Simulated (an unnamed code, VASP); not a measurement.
## YSb in two plane-wave programs

Wanted: the spread between two codes on one cell, functional and k mesh. The cell comes out of the VASP series on this material, whose earlier steps may have relaxed, scaled or displaced it; both programs get it as it stands.

Calculated with the unnamed code; plane waves, with VASP 6.6.1 beside it; relaxation of cell and atoms at PBEsol, spin-orbit coupling.

### 1. Starting point

It takes space group Fm-3m (No. 225, cubic). Conventional cell: a = 6.115 Å, b = 6.115 Å, c = 6.115 Å, α = 90.00°, β = 90.00°, γ = 90.00°. Nearest to Sb lie 6 Y at 3.06 Å. Nearest to Y lie 6 Sb at 3.06 Å. Farther neighbours are not listed.

Coordinates:

```cif
data_structure
_symmetry_space_group_name_H-M 'Fm-3m'
_symmetry_Int_Tables_number 225
_cell_length_a 6.1152
_cell_length_b 6.1152
_cell_length_c 6.1152
_cell_angle_alpha 90.000
_cell_angle_beta 90.000
_cell_angle_gamma 90.000
_cell_volume 228.68
loop_
_atom_site_label
_atom_site_type_symbol
_atom_site_symmetry_multiplicity
_atom_site_Wyckoff_symbol
_atom_site_fract_x
_atom_site_fract_y
_atom_site_fract_z
_atom_site_occupancy
Sb1 Sb 4 a 0.00000 0.00000 0.00000 1
Y1 Y 4 b 0.50000 0.00000 0.00000 1
```

### 2. VASP: relaxation of cell and atoms, PBEsol, spin-orbit coupling

The relaxed volume is the usual yardstick between codes: its relative difference is about their pressure difference at one cell divided by the bulk modulus.

Lines of VASP's logs that name or quote its potential files are left out.

Input file INCAR:

```
SYSTEM = YSb
PREC = Accurate
ENCUT = 450
EDIFF = 1E-06
NELM = 100
ISMEAR = 0
SIGMA = 0.03
LREAL = .FALSE.
ALGO = Normal
GGA = PS
LNONCOLLINEAR = .TRUE.
MAGMOM = 0 0 0 0 0 0
NBANDS = 28
GGA_COMPAT = .FALSE.
LASPH = .TRUE.
LSORBIT = .TRUE.
LMAXMIX = 4
LORBIT = 11
LWAVE = .FALSE.
LCHARG = .FALSE.
KPAR = 2
IBRION = 2
NSW = 50
ISIF = 3
EDIFFG = -0.01
```

Input file POSCAR:

```
YSb
1.0
    0.0000000000      3.0575897912      3.0575897912
    3.0575897912      0.0000000000      3.0575897912
    3.0575897912      3.0575897912      0.0000000000
Sb Y
1 1
Direct
    0.0000000000      0.0000000000      0.0000000000
    0.5000000000      0.5000000000      0.5000000000
```

Input file KPOINTS:

```
Automatic mesh
0
Gamma
6 6 6
0 0 0
```

PAW data sets: Sb and Y_sv (PBE family, release 64).

On the command line:

```console
$ mpirun -np 2 vasp_ncl
```

Numbers of over 12 decimals in the logs are rounded to 6 here.

The program printed:

```text
[banner, memory and clock lines left out]
running    2 mpi-ranks, on    1 nodes
 distrk:  each k-point on    1 cores,    2 groups
 distr:  one band on    1 cores,    1 groups

 POSCAR found type information on POSCAR SbY
 POSCAR found :  2 types and       2 ions
|                                                                             |
|               ----> ADVICE to this user running VASP <----                  |
|                                                                             |
|     You enforced a specific xc type in the INCAR file but a different       |
|     [... a line on the potential file left out ...]
|     I HOPE YOU KNOW WHAT YOU ARE DOING!                                     |
|                                                                             |

 LDA part: xc-table for (Slater+PW92), standard interpolation
 POSCAR, INCAR and KPOINTS ok, starting setup
 FFT: planning ... GRIDC
 FFT: planning ... GRID_SOFT
 FFT: planning ... GRID
 WAVECAR not read
 entering main loop
       N       E                     dE             d eps       ncg     rms          rms(c)
DAV:   1     0.687508788831E+02    0.68751E+02   -0.63126E+03   896   0.916E+02
DAV:   2    -0.833772211748E+01   -0.77089E+02   -0.72574E+02  1096   0.231E+02
DAV:   3    -0.142880038040E+02   -0.59503E+01   -0.58491E+01  1472   0.447E+01
DAV:   4    -0.146632465615E+02   -0.37524E+00   -0.37277E+00  1244   0.103E+01
DAV:   5    -0.146751784860E+02   -0.11932E-01   -0.11931E-01  1216   0.168E+00    0.273E+01
DAV:   6    -0.139561471727E+02    0.71903E+00   -0.96565E-01   968   0.578E+00    0.182E+01
DAV:   7    -0.139056304943E+02    0.50517E-01   -0.68915E-01  1216   0.476E+00    0.678E+00
DAV:   8    -0.138942314223E+02    0.11399E-01   -0.55493E-02  1072   0.142E+00    0.231E+00
DAV:   9    -0.138891832118E+02    0.50482E-02   -0.34989E-02   976   0.120E+00    0.552E-01
DAV:  10    -0.138886660639E+02    0.51715E-03   -0.43178E-03  1008   0.389E-01    0.140E-01
DAV:  11    -0.138886660790E+02   -0.15104E-07   -0.21071E-04  1140   0.112E-01    0.729E-02
DAV:  12    -0.138886685129E+02   -0.24339E-05   -0.27477E-05  1252   0.313E-02    0.135E-02
DAV:  13    -0.138886681493E+02    0.36367E-06   -0.12554E-06   872   0.987E-03
   1 F= -.13888668E+02 E0= -.13888668E+02  d E =-.138887E+02  mag=     0.0000    -0.0000    -0.0000
 curvature:   0.00 expect dE= 0.000E+00 dE for cont linesearch  0.000E+00
 trial: gam= 0.00000 g(F)=  0.228E-59 g(S)=  0.166E-06 ort = 0.000E+00 (trialstep = 0.100E+01)
 search vector abs. value=  0.166E-06
 reached required accuracy - stopping structural energy minimisation
```

Parts of OUTCAR (step 2):

```text
ion  position               nearest neighbor table
   1  0.000  0.000  0.000-   2 3.06   2 3.06   2 3.06   2 3.06   2 3.06   2 3.06
   2  0.500  0.500  0.500-   1 3.06   1 3.06   1 3.06   1 3.06   1 3.06   1 3.06

  LATTYP: Found a face centered cubic cell.
 ALAT       =     6.1151795824

 Subroutine GETGRP returns: Found 48 space group operations
 (whereof 48 operations were pure point group operations)

The static configuration has the point symmetry O_h .

 Found     16 irreducible k-points:

   k-points           NKPTS =     16   k-points in BZ     NKDIM =     16   number of bands    NBANDS=     28

   dimension x,y,z NGX =    30 NGY =   30 NGZ =   30
   dimension x,y,z NGXF=    60 NGYF=   60 NGZF=   60

   ENCUT  =  450.0 eV  33.07 Ry    5.75 a.u.   7.48  7.48  7.48*2*pi/ulx,y,z

   NELECT =      16.0000    total number of electrons

 k-points in reciprocal lattice and weights: Automatic mesh
   0.00000000  0.00000000  0.00000000       0.005
   0.16666667  0.00000000  0.00000000       0.037
   0.33333333  0.00000000  0.00000000       0.037
   0.50000000  0.00000000  0.00000000       0.019
   0.16666667  0.16666667  0.00000000       0.028
   0.33333333  0.16666667  0.00000000       0.111
   0.50000000  0.16666667  0.00000000       0.111
  -0.33333333  0.16666667  0.00000000       0.111
  -0.16666667  0.16666667  0.00000000       0.056
[...]
-0.33333333  0.33333333  0.16666667       0.111
  -0.33333333  0.50000000  0.16666667       0.056

 average (electrostatic) potential at core
       1 -86.0627       2 -35.2837

 E-fermi :   5.1237

 k-point     1 :       0.0000    0.0000    0.0000
  band No.  band energies     occupation
    ...
      6     -16.9051      1.00000
      7     -16.9051      1.00000
      8     -16.9051      1.00000
      9      -4.7127      1.00000
     10      -4.7127      1.00000
     11       5.5527      0.00000
     12       5.5527      0.00000
     13       6.3310      0.00000
     14       6.3310      0.00000
     15       6.3310      0.00000
    ...

 k-point     2 :       0.1667    0.0000    0.0000
  band No.  band energies     occupation
    ...
     12       3.9708      1.00000
     13       4.6993      1.00000
     14       4.6993      1.00000
     15       4.9415      1.00000
     16       4.9415      1.00000
     17       6.7518      0.00000
     18       6.7518      0.00000
     19       6.7614      0.00000
     20       6.7614      0.00000
     21       6.9687      0.00000
    ...

 k-point     3 :       0.3333    0.0000    0.0000
  band No.  band energies     occupation
    ...
     12       1.9076      1.00000
     13       3.6600      1.00000
     14       3.6600      1.00000
     15       3.9187      1.00000
     16       3.9187      1.00000
     17       7.4236      0.00000
     18       7.4236      0.00000
     19       7.6011      0.00000
     20       7.6011      0.00000
     21       7.6048      0.00000
    ...

  Total       -0.0015134     -0.0015134     -0.0015134      0.0000000      0.0000000      0.0000000
  in kB       -0.0424138     -0.0424138     -0.0424138      0.0000000      0.0000000      0.0000000
  external PRESSURE =      -0.0424138 kB  Pullay stress =       0.0000000 kB

  energy-cutoff  :      450.00
  volume of cell :       57.17
      direct lattice vectors                 reciprocal lattice vectors
     0.000000000  3.057589791  3.057589791    -0.163527495  0.163527495  0.163527495
     3.057589791  0.000000000  3.057589791     0.163527495 -0.163527495  0.163527495
     3.057589791  3.057589791  0.000000000     0.163527495  0.163527495 -0.163527495

 POSITION                                       TOTAL-FORCE (eV/Angst)
 -----------------------------------------------------------------------------------
      0.00000      0.00000      0.00000         0.000000     -0.000000      0.000000
      3.05759      3.05759      3.05759        -0.000000      0.000000     -0.000000
 -----------------------------------------------------------------------------------
    total drift:                                0.000000      0.000000      0.000000

  FREE ENERGIE OF THE ION-ELECTRON SYSTEM (eV)
  ---------------------------------------------------
  free  energy   TOTEN  =       -13.8886681493 eV

  energy  without entropy=      -13.8886680211  energy(sigma->0) =      -13.88866809

 reached required accuracy - stopping structural energy minimisation

 Spin-Orbit-Coupling matrix elements
 Ion:    1  E_soc:     -0.1317196
 Ion:    2  E_soc:     -0.1007290

 total charge
# of ion       s       p       d       f       tot
--------------------------------------------------
    1        1.118   1.457   0.015   0.000   2.590
    2        2.170   6.325   0.986   0.028   9.510
--------------------------------------------------
tot          3.289   7.782   1.001   0.028  12.100

 magnetization (x)
# of ion       s       p       d       f       tot
--------------------------------------------------
    1        0.000  -0.000   0.000   0.000   0.000
    2        0.000  -0.000   0.000  -0.000  -0.000
--------------------------------------------------
tot          0.000  -0.000   0.000  -0.000   0.000

 magnetization (y)
# of ion       s       p       d       f       tot
--------------------------------------------------
    1       -0.000  -0.000   0.000   0.000  -0.000
    2        0.000  -0.000   0.000   0.000  -0.000
--------------------------------------------------
tot         -0.000  -0.000   0.000   0.000  -0.000

 magnetization (z)
# of ion       s       p       d       f       tot
--------------------------------------------------
    1        0.000  -0.000   0.000   0.000   0.000
    2       -0.000   0.000   0.000  -0.000   0.000
--------------------------------------------------
tot         -0.000   0.000   0.000  -0.000   0.000

[... 3 further parts left out ...]
```

### 3. The unnamed code: relaxation of cell and atoms, PBEsol, spin-orbit coupling

The unnamed code runs on its fully relativistic PAW (standard-fr) files.

The same cell, functional, mesh and smearing now go to the unnamed code, which takes its cutoff from its data sets.

Input file input.yaml:

```yaml
crystal:
  lattice:
    - [0.0, 3.0575897912, 3.0575897912]
    - [3.0575897912, 0.0, 3.0575897912]
    - [3.0575897912, 3.0575897912, 0.0]
  atoms:
    - { symbol: Sb, position: [0.0, 0.0, 0.0] }
    - { symbol: "Y", position: [0.5, 0.5, 0.5] }
hamiltonian:
  xc: pbesol
  pseudopotentials: { kind: paw_fr }
magnetization:
  noncollinear: true
  spin_orbit: true
kpoints:
  mp_grid: { grid: [6, 6, 6] }
scf:
  occupations: { method: gaussian, width: 0.03 }
relax:
  f_tol: 0.01
  max_steps: 60
  cell: { stress_tol: 0.05 }
output:
  forces: true
  stress: true
```

On the command line:

```console
$ dft run input.yaml --threads 4 --pin off --max-ram 9216MiB --backend cpu --events-out ev --progress --plain --runs-dir out
```

The program printed:

```text
Engine: dft, x86_64-unknown-linux-gnu
Pseudopotentials: kind: paw_fr
Pseudopotential: Sb, paw_fr, valence charge 15, recommended cutoff 420 eV (normal), Sb.paw#standard-fr
Pseudopotential: Y, paw_fr, valence charge 11, recommended cutoff 420 eV (normal), Y.paw#standard-fr
Functional definition: PBEsol
  exchange = pbesol_x
  correlation = pbesol_c
non-collinear run that drives no moment, with spin-orbit: no starting moment large enough to seed its density (crystal.atoms[].spin), no starting occupations that ask for one, no magnetisation constraint and no magnetic field, so the semilocal B_xc is pinned to zero
Crystal: 2 atoms, lattice volume = 57.170 Å³
Basis set: ecut = 420 eV, 1139 PW (Γ), exchange–correlation on 60×60×60 points (8 copies of the dense FFT grid, shifted against one another)
Bands: 34, of which v1, the nominal top of the filled ones, is band 26 counted from 1 (25 counted from 0)
Symmetry: 48 space group operations + 48 with time reversal
Magnetic group: BNS 225.117 (UNI 1619), of the structure as read, at distance tolerance 3.9e-5 Å
k-points: 16 of 216
Projection manifold: j_resolved (fully-relativistic pseudo-atomic orbitals)
Non-local potential: Sb, projectors of the file, l = 0: 2, l = 1: 4, l = 2: 4, l = 3: 4
Non-local potential: Y, projectors of the file, l = 0: 3, l = 1: 4, l = 2: 4, l = 3: 2
PAW form: soft (Blöchl's): semilocal exchange-correlation on the pseudo side does not see the compensation charge
PAW frozen core: Sb, regenerated for the run's functional, and the local potential with it (the file was generated under x = pbe(κ = 0.804, μ = 0.219515), c = pbe(β = 0.066725))
PAW frozen core: Y, regenerated for the run's functional, and the local potential with it (the file was generated under x = pbe(κ = 0.804, μ = 0.219515), c = pbe(β = 0.066725))
PAW one-centre angular grid: Sb, 590 points (default); XC on 64 Gauss nodes
PAW one-centre angular grid: Y, 590 points (default); XC on 64 Gauss nodes
Initial density: superposition of atomic densities (chi_scale 0.1, normalization cell, long waves kept (reshape's long-wave potential 0.00 eV rms))
Initial wavefunctions: pseudopotential atomic-orbital guess
Functional: x = pbesol(κ = 0.804, μ = 0.123457), c = pbesol(β = 0.046)
SCF iter   1: F=—  HF=-10208.830057 eV  |F-HF|=—  |Δ(HF+E_count)|=         —  Δρ=2.93e-2  dr2=5.79e-1  dr2_m=0.00e0 (ungated)  ethr=3.10e-3  |M|=0.00e0 ∫|m|=0.00e0 μB  |m|>n=0.0e0 m-floor=0.0e0 τ_xc=0.0e0  β_m=0.30  ⟨swp⟩=7.4  Hψ=1422  notcnv=0
preconditioner: auto → none  [insulator: Δε(μ)=0.289 eV  Ē_g=6.262 eV  σ=0.030 eV  W_gap=1.00  n_scr=14 (ndim 8)  ℏωp=13.9 eV  f_vac=0.000  D(μ)=0.00/eV (n_scr^D=0)  ε∞_Penn≈5.9]
SCF iter   2: F=—  HF=-10208.652107 eV  |F-HF|=—  |Δ(HF+E_count)|=   1.78e-1  Δρ=1.54e-2  dr2=9.91e-2  dr2_m=0.00e0 (ungated)  ethr=2.23e-3  |M|=0.00e0 ∫|m|=0.00e0 μB  |m|>n=0.0e0 m-floor=0.0e0 τ_xc=0.0e0  β_m=0.38  ⟨swp⟩=3.8  Hψ=579  notcnv=0  defer=48
SCF iter   3: F=—  HF=-10208.644532 eV  |F-HF|=—  |Δ(HF+E_count)|=   7.58e-3  Δρ=7.34e-3  dr2=1.94e-2  dr2_m=0.00e0 (ungated)  ethr=3.81e-4  |M|=0.00e0 ∫|m|=0.00e0 μB  |m|>n=0.0e0 m-floor=0.0e0 τ_xc=0.0e0  β_m=0.57  ⟨swp⟩=2.0  Hψ=471  notcnv=0  defer=48
SCF iter   4: F=—  HF=-10208.648849 eV  |F-HF|=—  |Δ(HF+E_count)|=   4.32e-3  Δρ=9.38e-4  dr2=2.34e-4  dr2_m=0.00e0 (ungated)  ethr=7.46e-5  |M|=0.00e0 ∫|m|=0.00e0 μB  |m|>n=0.0e0 m-floor=0.0e0 τ_xc=0.0e0  β_m=0.60  ⟨swp⟩=3.0  Hψ=437  notcnv=0  defer=48
SCF iter   5: F=—  HF=-10208.648936 eV  |F-HF|=—  |Δ(HF+E_count)|=   8.72e-5  Δρ=1.57e-4  dr2=5.12e-6  dr2_m=0.00e0 (ungated)  ethr=8.98e-7  |M|=0.00e0 ∫|m|=0.00e0 μB  |m|>n=0.0e0 m-floor=0.0e0 τ_xc=0.0e0  β_m=0.68  ⟨swp⟩=2.1  Hψ=328  notcnv=0  defer=48
SCF iter   6: F=—  HF=-10208.648939 eV  |F-HF|=—  |Δ(HF+E_count)|=   2.87e-6  Δρ=1.75e-5  dr2=7.27e-8  dr2_m=0.00e0 (ungated)  ethr=3.85e-10  |M|=0.00e0 ∫|m|=0.00e0 μB  |m|>n=0.0e0 m-floor=0.0e0 τ_xc=0.0e0  β_m=0.79  ⟨swp⟩=3.0  Hψ=1081  notcnv=0
SCF iter   7: F=-10208.648939 eV  HF=-10208.648939 eV  |F-HF|=5.35e-10  |Δ(HF+E_count)|=   2.46e-8  Δρ=1.34e-6  dr2=7.95e-10  dr2_m=0.00e0 (ungated)  ethr=2.80e-10  |M|=0.00e0 ∫|m|=0.00e0 μB  |m|>n=0.0e0 m-floor=0.0e0 τ_xc=0.0e0  ⟨swp⟩=1.8  Hψ=829  notcnv=0
SCF 1 converged in 7 iterations: F = -10208.648939 eV  dr2 = 7.95e-10
  greatest PAW one-centre occupation: 0.996 electrons in one spin orbital (limit 2), on the Sb atom at site 0 (counted from 0), in its partial waves of l = 2
relax step   1: F+E_penalty+E_count = -10208.64893873 eV  Δ(F+E_penalty+E_count) = +0.000e0 eV  max|allowed force component| = 1.522e-29 eV/Å  Δτ_max = 0.0000 Å  P = -0.089 GPa  Ω = 57.170 Å³  (7 SCF iters, dr2 threshold 1.00e-7 eV, accepted)
[...]
relax step   2: F+E_penalty+E_count = -10208.64896045 eV  Δ(F+E_penalty+E_count) = -2.172e-5 eV  max|allowed force component| = 1.045e-29 eV/Å  Δτ_max = 0.0000 Å  P = +0.079 GPa  Ω = 57.025 Å³  energy of the carried Pulay correction = +1.663e-5 eV  (4 SCF iters, dr2 threshold 2.00e-8 eV, accepted)
[...]
relax step   3: F+E_penalty+E_count = -10208.64896917 eV  Δ(F+E_penalty+E_count) = -8.717e-6 eV  max|allowed force component| = 9.680e-30 eV/Å  Δτ_max = 0.0000 Å  P = -0.000 GPa  Ω = 57.093 Å³  energy of the carried Pulay correction = +8.855e-6 eV  (4 SCF iters, dr2 threshold 1.54e-8 eV, accepted)
[...]
relax step   4: F+E_penalty+E_count = -10208.64896365 eV  Δ(F+E_penalty+E_count) = +5.520e-6 eV  max|allowed force component| = 1.078e-29 eV/Å  Δτ_max = 0.0000 Å  P = -0.000 GPa  Ω = 57.093 Å³  stress off target by 2.15e-4 GPa  SCF on the basis re-selected at this cell (its energy is not comparable with the rows above)  (4 SCF iters)
basis re-selected at this cell: Δ(F+E_penalty+E_count) = +5.520e-6 eV, ΔP = +0.000 GPa vs the last step (what re-selecting the basis moved, of the pressure what is left beyond the Pulay correction that the steps carried, after the strain that the cell walked since its last selection, with what the two solves' SCF thresholds leave and, on support functions, any second-order correction that the steps lacked; it is no m [...]
SCF converged after 4 iterations
Magnetization: |M| = 0.0000 μB,  M = (+0.0000, +0.0000, +0.0000) μB
Absolute magnetization: 0.0000 μB (∫|m|)
  site 0: m = (+0.0000, +0.0000, +0.0000) μB, |m| = 0.0000 μB  (R = 1.26 Å)
  site 1: m = (+0.0000, +0.0000, +0.0000) μB, |m| = 0.0000 μB  (R = 1.26 Å)
Free energy (F): -10208.648964 eV
Harris-Foulkes:  -10208.648964 eV  (|F-HF|=0.00e0)
Internal energy: -10208.648963 eV  (E = F + TS)
E sigma→0 (E₀):  -10208.648963 eV
Entropy (-TS):   -0.000000 eV (-0.000 meV/atom)
Fermi energy:    10.223868 eV
--- Per-component energies (eV) ---
  E_band       = -260.892719
  E_kinetic    = 514.983116
  E_local      = -2176.127238  (includes V_loc(G=0)·N_el)
  E_nonlocal   = 416.847862
  E_hartree    = 916.195116
  E_xc         = -310.823930
  E_vxc        = -296.927024  (∫ρ·V_xc dr)
  E_paw        = -7278.049350  (= ΣΔE_a)
  E_vpaw       = -552.059742  (= ΣTr[D̂ρ^β])
  E_aug_tail   = 0.000001  (compensation charges beyond the density's cutoff)
  E_ewald      = -2292.159236
  E_core_change = 0.484696  (= ΣΔE_core)
  E_smearing   = -0.000000  (= −TS)
  E_closure    = -0.000000  (closes the sum)
  Σ components = -10208.648964   (vs F -10208.648964, Δ=0.00e0)
--- Forces (eV/Å), atoms counted from 1 ---
  atom   1  Sb     0.00000000    -0.00000000    -0.00000000
  atom   2  Y      0.00000000    -0.00000000    -0.00000000
  max |Σ_I F_I| component: 2.68e-29 eV/Å
--- Stress (GPa, compression-positive) ---
       -0.000215      -0.000000      -0.000000
       -0.000000      -0.000215      -0.000000
       -0.000000      -0.000000      -0.000215
  P = ⅓ Tr σ = -0.0002 GPa (-0.002 kbar)
--- Relaxed structure (3 steps of the walk, 3 accepted, 1 SCFs on fresh bases) ---
  F+E_penalty+E_count = -10208.64896365 eV   max|allowed force component| = 1.078e-29 eV/Å   (the final SCF, on the basis selected at the relaxed cell)
  cell:  # Å, volume = 57.0929 Å³
    - [0, 3.056216, 3.056216]
    - [3.056216, 0, 3.056216]
    - [3.056216, 3.056216, 0]
  atoms:
    - { symbol: Sb, position: [0, 0, 0] }
    - { symbol: Y, position: [0.5, 0.5, 0.5] }
```

It took 8.3 s on 4 threads of AMD EPYC 7R43, shared host; peak memory 0.59 GiB; 23 s of CPU time.

### 4. Side by side

Known differences besides the PAW data sets themselves: spin-orbit coupling enters by fully relativistic files in the unnamed code and inside the spheres in VASP; both relaxations stop at a tolerance, which leaves soft axes loose, and VASP keeps its plane-wave basis; the data sets hold 26 valence electrons in the unnamed code (fully relativistic PAW (standard-fr) files) and 16 in VASP; the cutoff is 420 eV in the unnamed code and 450 eV in VASP; the unnamed code makes its cores anew for this functional, VASP keeps those of its PBE data sets; the unnamed code adds a Pulay correction to the stress that steers its cell, VASP none. Total energies have different zeros and are not compared.

The two programs side by side:

```csv
quantity,unnamed code,VASP,difference
volume (Å³),57.09,57.17,-0.13 %
"edge a after relaxation, in the typed setting (Å)",4.322,4.324,-0.05 %
```

The walks stopped with 0.00 GPa left in the unnamed code and 0.00 GPa in VASP; each walk ends within a tolerance, so the volume difference is uncertain by about these residues over the bulk modulus, most in soft cells.

### 5. Outcome

- difference in volume (relaxation of cell and atoms, PBEsol, spin-orbit coupling): -0.13 %

**Reading.** The difference in volume is -0.13 % (relaxation of cell and atoms, PBEsol, spin-orbit coupling), within the 1.2 % picked in this series as the mark of a large difference, as far as the stopping tolerances let one tell. How closely two codes agree says nothing of how well the functional describes the real material.

[Lines on the potential files, build, host, timing and source positions are cut from VASP's logs without a mark.]

[Logs are printed without paths, hosts, clocks, repeated set-up lines and the standing remarks that a program may print on its own settings, such as how far it seeks lower states.]

[Hosts, paths, dates, database ids (printed as entryN), source tags and the programs' standing remarks are cut or masked in the printed files.]
